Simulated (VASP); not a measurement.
# MnF2 (P4_2/mnm) in VASP: single point with PBE

Aim: the single point of MnF2 with PBE.

All numbers are computed with VASP 6.6.1; they aren't measurements. Logs are shortened: lines on timing, memory, paths and dates and some standing lists are left out, and cuts for length are marked.

## 1. The cell of the first run

The structure is tetragonal, space group P4_2/mnm (No. 136). Conventional cell: a = 4.874 Å, b = 4.874 Å, c = 3.311 Å, α = 90.00°, β = 90.00°, γ = 90.00°. Mn (site symmetry mmm) has 6 F at 2.10 to 2.13 Å within 2.8 Å. Within 2.8 Å of F (site symmetry m2m) lie 3 Mn at 2.10 to 2.13 Å and 1 F at 2.68 Å.

## 2. Single point, PBE, collinear spin, antiferromagnetic start

Contents of INCAR:

```
PREC     = Accurate       # precision mode
ENCUT    = 520            # plane-wave cutoff, eV
EDIFF    = 1E-6           # SCF threshold, eV
ISMEAR   = -1             # smearing method
SIGMA    = 0.05           # smearing width, eV
LREAL    = F              # projectors in reciprocal space
LASPH    = T              # aspherical terms in the spheres
NELM     = 150            # most SCF steps
ALGO     = Normal         # electronic algorithm
ISIF     = 2              # what is computed and relaxed
LWAVE    = F              # write WAVECAR
LCHARG   = T              # write CHGCAR
ISPIN    = 2              # spin polarisation
MAGMOM   = 4.5 -4.5 0 0 0 0 # initial moments
LORBIT   = 11             # projections on sites
LMAXMIX  = 4              # l up to which the mixer works
GGA      = PE             # functional
LELF     = T              # ELF
LVHAR    = T            
NBANDS   = 40             # bands
```

Contents of KPOINTS:

```
regular mesh
0
Gamma
  8 5 5
```

Contents of POSCAR:

```
MnF2
1.0
    0.0000000000      0.0000000000      3.3107000000
    4.8738000000      0.0000000000      0.0000000000
    0.0000000000      4.8738000000      0.0000000000
Mn F
2 4
Direct
    0.0000000000      0.0000000000      0.0000000000
    0.5000000000      0.5000000000      0.5000000000
    0.0000000000      0.3053000000      0.3053000000
    0.5000000000      0.1947000000      0.8053000000
    0.0000000000      0.6947000000      0.6947000000
    0.5000000000      0.8053000000      0.1947000000
```

Potentials or basis: VASP PAW PBE potentials, release 64 (Mn_pv, F).

Launch:

```bash
cat potpaw_PBE.64/Mn_pv/POTCAR potpaw_PBE.64/F/POTCAR > POTCAR
mpirun -np 1 vasp_std > vasp.out
```

OUTCAR:

```text
PREC = Accurate
   ENCUT = 520
   EDIFF = 1E-6
   ISMEAR = -1
   LREAL = F
   LASPH = T
   NELM = 150
   ISIF = 2
   ISPIN = 2
   LORBIT = 11
   GGA = PE

 ion  position               nearest neighbor table
   1  0.000  0.000  0.000-   3 2.10   5 2.10   4 2.13   6 2.13   4 2.13   6 2.13
   2  0.500  0.500  0.500-   4 2.10   6 2.10   5 2.13   3 2.13   3 2.13   5 2.13
   3  0.000  0.305  0.305-   1 2.10   2 2.13   2 2.13
   4  0.500  0.195  0.805-   2 2.10   1 2.13   1 2.13
   5  0.000  0.695  0.695-   1 2.10   2 2.13   2 2.13
   6  0.500  0.805  0.195-   2 2.10   1 2.13   1 2.13

  LATTYP: Found a simple tetragonal cell.
 ALAT       =     4.8738000000
 C/A-ratio  =     0.6792851574

  Lattice vectors:

 A1 = (   4.8738000000,   0.0000000000,   0.0000000000)
 A2 = (   0.0000000000,   4.8738000000,   0.0000000000)
 A3 = (   0.0000000000,   0.0000000000,   3.3107000000)

Analysis of symmetry for initial positions (statically):
=====================================================================
 Subroutine PRICEL returns:
 Original cell was already a primitive cell.

 Routine SETGRP: Setting up the symmetry group for a
 simple tetragonal supercell.

 Subroutine GETGRP returns: Found 16 space group operations
 (whereof  8 operations were pure point group operations)
 out of a pool of 16 trial point group operations.

The static configuration has the point symmetry D_2h.
 The point group associated with its full space group is D_4h.

Analysis of symmetry for dynamics (positions and initial velocities):
=====================================================================
 Subroutine PRICEL returns:
 Original cell was already a primitive cell.

 Routine SETGRP: Setting up the symmetry group for a
 simple tetragonal supercell.

 Subroutine GETGRP returns: Found 16 space group operations
 (whereof  8 operations were pure point group operations)
 out of a pool of 16 trial point group operations.

The dynamic configuration has the point symmetry D_2h.
 The point group associated with its full space group is D_4h.

Analysis of structural, dynamic, and magnetic symmetry:
=====================================================================
 Subroutine PRICEL returns:
 Original cell was already a primitive cell.

 Routine SETGRP: Setting up the symmetry group for a
 simple tetragonal supercell.

 Subroutine GETGRP returns: Found 16 space group operations
 (whereof  8 operations were pure point group operations)
 out of a pool of 16 trial point group operations.

The overall configuration has the point symmetry D_2h.
 The point group associated with its full space group is D_4h.

 Subroutine INISYM returns: Found 16 space group operations
 (whereof  8 operations are pure point group operations),
 and found     1 'primitive' translations

----------------------------------------------------------------------------------------

                                     Primitive cell

  volume of cell :      78.6421

  direct lattice vectors                    reciprocal lattice vectors
     0.000000000  0.000000000  3.310700000     0.000000000  0.000000000  0.302050926
     4.873800000  0.000000000  0.000000000     0.205178711  0.000000000  0.000000000
     0.000000000  4.873800000  0.000000000     0.000000000  0.205178711  0.000000000

  length of vectors
     3.310700000  4.873800000  4.873800000     0.302050926  0.205178711  0.205178711

  position of ions in fractional coordinates (direct lattice)
     0.000000000  0.000000000  0.000000000
     0.500000000  0.500000000  0.500000000
     0.000000000  0.305300000  0.305300000
     0.500000000  0.194700000  0.805300000
     0.000000000  0.694700000  0.694700000
     0.500000000  0.805300000  0.194700000

  ion indices of the primitive-cell ions
   primitive index   ion index
                 1           1
                 2           2
                 3           3
                 4           4
                 5           5
                 6           6

----------------------------------------------------------------------------------------

 KPOINTS: regular mesh

Automatic generation of k-mesh.
 Grid dimensions read from file:
 generate k-points for:    8    5    5

 Generating k-lattice:

  Cartesian coordinates                     Fractional coordinates (reciprocal lattice)
     0.000000000  0.000000000  0.037756366     0.125000000  0.000000000  0.000000000
     0.041035742  0.000000000  0.000000000     0.000000000  0.200000000  0.000000000
     0.000000000  0.041035742  0.000000000     0.000000000  0.000000000  0.200000000

  Length of vectors
     0.037756366  0.041035742  0.041035742

  Shift w.r.t. Gamma in fractional coordinates (k-lattice)
     0.000000000  0.000000000  0.000000000

 Subroutine IBZKPT returns following result:
 ===========================================

 Found     30 irreducible k-points:

 Following reciprocal coordinates:
            Coordinates               Weight
  0.000000  0.000000  0.000000      1.000000
  0.125000  0.000000  0.000000      2.000000
  0.250000  0.000000  0.000000      2.000000
  0.375000  0.000000  0.000000      2.000000
  0.500000  0.000000  0.000000      1.000000
  0.000000  0.200000  0.000000      4.000000
[... 16 lines left out ...]
  0.250000  0.400000  0.200000     16.000000
  0.375000  0.400000  0.200000     16.000000
 [... further k-points ...]
   k-points           NKPTS =     30   k-points in BZ     NKDIM =     30   number of bands    NBANDS=     40
   number of dos      NEDOS =    301   number of ions     NIONS =      6
   total plane-waves  NPLWV =  36288
   dimension x,y,z NGX =    28 NGY =   36 NGZ =   36
   dimension x,y,z NGXF=    56 NGYF=   72 NGZF=   72
   ions per type =               2   4
   NGX,Y,Z   is equivalent  to a cutoff of  14.06, 12.28, 12.28 a.u.
   NGXF,Y,Z  is equivalent  to a cutoff of  28.12, 24.56, 24.56 a.u.
 SYSTEM =  unknown system
   PREC   = accura    normal or accurate (medium, high low for compatibility)
   ISTART =      0    job   : 0-new  1-cont  2-samecut
   ICHARG =      2    charge: 1-file 2-atom 10-const
   ISPIN  =      2    spin polarized calculation?
   LNONCOLLINEAR =      F non collinear calculations
   LSORBIT =      F    spin-orbit coupling
   LASPH  =      T    aspherical Exc in radial PAW
   ENCUT  =  520.0 eV  38.22 Ry    6.18 a.u.   6.16  9.06  9.06*2*pi/ulx,y,z
   NELM   =    150;   NELMIN=  2; NELMDL= -5     # of ELM steps
   EDIFF  = 0.1E-05   stopping-criterion for ELM
   LREAL  =      F    real-space projection
   EDIFFG = 0.1E-04   stopping-criterion for IOM
   NSW    =      0    number of steps for IOM
   IBRION =     -1    ionic relax: 0-MD 1-quasi-New 2-CG
   NFREE  =      0    steps in history (QN), initial steepest desc. (CG)
   ISIF   =      2    stress and relaxation
   ISYM   =      2    0-nonsym 1-usesym 2-fastsym
   POTIM  = 0.5000    time-step for ionic-motion
   TEBEG  =    0.0;   TEEND  =   0.0 temperature during run
   PSTRESS=    0.0 pullay stress
   NELECT =      54.0000    total number of electrons
   NUPDOWN=      -1.0000    fix difference up-down
   EMIN   =  10.00;   EMAX   =-10.00  energy-range for DOS
   EFERMI =   0.00;   METHOD = LEGACY
   ISMEAR =    -1;   SIGMA  =   0.05  broadening in eV -4-tet -1-fermi 0-gaus
   EFERMI_NEDOS =   21; number of points for ismear=-14 and -15
   IALGO  =     38    algorithm
   IMIX   =      4    mixing-type and parameters
     AMIX     =   0.40;   BMIX     =  1.00
     AMIX_MAG =   1.60;   BMIX_MAG =  1.00
  volume/ion in A,a.u.               =      13.11        88.45
  Fermi-wavevector in a.u.,A,eV,Ry     =   1.444290  2.729312 28.381385  2.085973
  Thomas-Fermi vector in A             =   2.562601
   LORBIT       =     11    0 simple, 1 ext, 2 COOP (PROOUT), +10 PAW based schemes
   GGA     = PE    functional components
   LHFCALC =     F    Hartree Fock is set to
   AEXX    =    0.0000 exact exchange contribution
   IVDW    =     0    specifies the selected vdW correction
   LEPSILON=     F    determine dielectric tensor
   LRPA    =     F    only Hartree local field effects (RPA)
 spin polarized calculation
  energy-cutoff  :      520.00
  volume of cell :       78.64
 maximum number of plane-waves:      2138
 NGX is ok and might be reduce to    28
   NGX = 13   NGY = 19   NGZ = 19

 number of electron      54.0000032 magnetization      -0.0000000

 number of electron      54.0000032 magnetization       0.0000000

 Free energy of the ion-electron system (eV)
  ---------------------------------------------------
  ext. energy  EPLUGINS =         0.00000000
  ---------------------------------------------------
  free energy    TOTEN  =       -39.41765492 eV

  energy without entropy =      -39.41765492  energy(sigma->0) =      -39.41765492

 E-fermi :   3.9278     XC(G=0):  -9.7541

 val. band max:        2.7654064699   @ k =   0.0000   0.4000   0.0000
 cond. band min:       4.9604357253   @ k =   0.0000   0.0000   0.0000
 fundamental gap:      2.1950292554
 Fermi energy:         3.9278154898

 spin component 1

 k-point     1 :       0.0000    0.0000    0.0000
  band No.  band energies     occupation
      1     -46.7344      1.00000
      2     -46.6700      1.00000
      3     -46.6574      1.00000
      4     -41.8123      1.00000
      5     -41.7514      1.00000
      6     -41.7385      1.00000
[... 31 lines left out ...]
     38      15.0235      0.00000
     39      15.4953      0.00000
[... 964 lines left out ...]
     38      13.4663      0.00000
     39      14.6152      0.00000

 [... further k-points ...]

 spin component 2

 k-point     1 :       0.0000    0.0000    0.0000
  band No.  band energies     occupation
      1     -46.7344      1.00000
      2     -46.6700      1.00000
      3     -46.6574      1.00000
      4     -41.8123      1.00000
      5     -41.7514      1.00000
      6     -41.7385      1.00000
[... 31 lines left out ...]
     38      15.0235      0.00000
     39      15.4953      0.00000
[... 964 lines left out ...]
     38      13.4865      0.00000
     39      14.4982      0.00000

 [... further k-points ...]

 [bands above 39 left out]

------------------------ aborting loop because EDIFF is reached ----------------------------------------

  FORCE on cell =-STRESS in cart. coord.  units (eV):
  Direction    XX          YY          ZZ          XY          YZ          ZX
  --------------------------------------------------------------------------------------
  -------------------------------------------------------------------------------------
  Total        1.2767773      1.2767773      1.3672737      0.0000000      0.0000000      0.0000000
  in kB       26.0118057     26.0118057     27.8554905      0.0000000      0.0000000      0.0000000
  external PRESSURE =      26.6263673 kB  Pullay stress =       0.0000000 kB

 VOLUME and BASIS-vectors are now :
 -----------------------------------------------------------------------------
  energy-cutoff  :      520.00
  volume of cell :       78.64
      direct lattice vectors                 reciprocal lattice vectors
     0.000000000  0.000000000  3.310700000     0.000000000  0.000000000  0.302050926
     4.873800000  0.000000000  0.000000000     0.205178711  0.000000000  0.000000000
     0.000000000  4.873800000  0.000000000     0.000000000  0.205178711  0.000000000

 POSITION                                       TOTAL-FORCE (eV/Angst)
 -----------------------------------------------------------------------------------
      0.00000      0.00000      0.00000        -0.000000     -0.000000      0.000000
      2.43690      2.43690      1.65535        -0.000000     -0.000000      0.000000
      1.48797      1.48797      0.00000        -0.075552     -0.075552      0.000000
      0.94893      3.92487      1.65535         0.075552     -0.075552      0.000000
      3.38583      3.38583      0.00000         0.075552      0.075552      0.000000
      3.92487      0.94893      1.65535        -0.075552      0.075552     -0.000000
 -----------------------------------------------------------------------------------
    total drift:                                0.000000      0.000000      0.000000

  FREE ENERGIE OF THE ION-ELECTRON SYSTEM (eV)
  ---------------------------------------------------
  free  energy   TOTEN  =       -39.4176549160 eV

  energy  without entropy=      -39.4176549160  energy(sigma->0) =      -39.41765492

 total charge

# of ion       s       p       d       tot
------------------------------------------
    1        0.162   6.144   4.960  11.266
    2        0.162   6.144   4.960  11.266
    3        1.735   4.364   0.000   6.100
    4        1.735   4.364   0.000   6.100
    5        1.735   4.364   0.000   6.100
    6        1.735   4.364   0.000   6.100
--------------------------------------------------
tot          7.265  29.746   9.919  46.930

 magnetization (x)

# of ion       s       p       d       tot
------------------------------------------
    1        0.017   0.016   4.503   4.537
    2       -0.017  -0.016  -4.503  -4.537
    3       -0.002  -0.025   0.000  -0.027
    4        0.002   0.025   0.000   0.027
    5       -0.002  -0.025   0.000  -0.027
    6        0.002   0.025   0.000   0.027
--------------------------------------------------
tot          0.000   0.000   0.000   0.000
```

It took 2.4 min on 1 thread of Intel Xeon Platinum 8259CL at 2.50GHz (Skylake/Cascade Lake), shared host; peak memory 0.29 GiB.

Results:

```
Free energy                                           : -39.4177 eV
Pressure                                              : 2.7 GPa
Largest force                                         : 0.107 eV/Å
Band gap on the k mesh                                : 2.19 eV (least direct gap 2.25 eV)
Net moment                                            : 0.00 μB per cell
Site moments                                          : Mn +4.54, -4.54; F -0.03, +0.03 (each value once) μB
Valence electrons inside the program's atomic spheres : Mn 11.27; F 6.10
```

Forces on the atoms (eV/Å):
```
Mn   0.000  0.000  0.000
Mn   0.000  0.000  0.000
F   -0.076 -0.076  0.000
F    0.076 -0.076  0.000
F    0.076  0.076  0.000
F   -0.076  0.076  0.000
```

Stress tensor (GPa, compression positive):
```
2.60 0.00 0.00
0.00 2.60 0.00
0.00 0.00 2.79
```

A k mesh can miss the band edges. As with any semilocal functional, this PBE gap is likely too small.
